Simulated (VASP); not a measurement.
The system is MoRu.

```
CELL_PARAMETERS angstrom
2.77741 0.00000 0.00000
-1.38871 2.40531 0.00000
0.00000 0.00000 4.46371
ATOMIC_POSITIONS crystal
Mo 0.66667 0.33333 0.00000
Ru 0.33333 0.66667 0.50000
```

```yaml
Program: VASP 6.6.1
Task: relaxation of cell and atoms
Functional: LDA
Potentials_or_basis: VASP PAW LDA potentials, release 64 (Mo_sv, Ru_pv)
Cutoff: 500 eV
k_mesh: 10 × 10 × 5, shifted
Occupations: fermi-dirac, width 0.05 eV
Spin: no spin polarisation
```

At the start: pressure -15.8 GPa; volume 14.91 Å³/atom.

How do energy, volume and symmetry change on relaxing?

Over 9 steps the energy falls by 42.3 meV/atom and the volume is 14.09 Å³/atom (-5.5 %); space group P-6m2 (No. 187, to 0.1 Å) before and after.

The path:
```
step  energy change (eV)  largest force (eV/Å)  pressure (GPa)  volume (Å³)
   1              0.0000                0.0000          -15.75        29.82
   2              0.7691                0.0000           74.42        23.93
   3             -0.0842                0.0000           -1.19        28.29
   4             -0.0846                0.0000           -0.24        28.21
   5             -0.0846                0.0000            0.10        28.18
   6             -0.0846                0.0000            0.11        28.17
   7             -0.0846                0.0000            0.11        28.17
   8             -0.0846                0.0000           -0.24        28.21
   9             -0.0846                0.0000           -0.01        28.18
```

Final structure:
```
CELL_PARAMETERS angstrom
2.72513 0.00000 0.00000
-1.36256 2.36003 0.00000
0.00000 0.00000 4.38235
ATOMIC_POSITIONS crystal
Mo 0.66667 0.33333 0.00000
Ru 0.33333 0.66667 0.50000
```

The LDA cell relaxation behind this (2 atoms in its input) took 18 min of wall time on one MPI rank of virtual AMD Turin. Launch command: `mpirun -np 1 vasp_std > vasp.out`. The host was shared with other jobs.
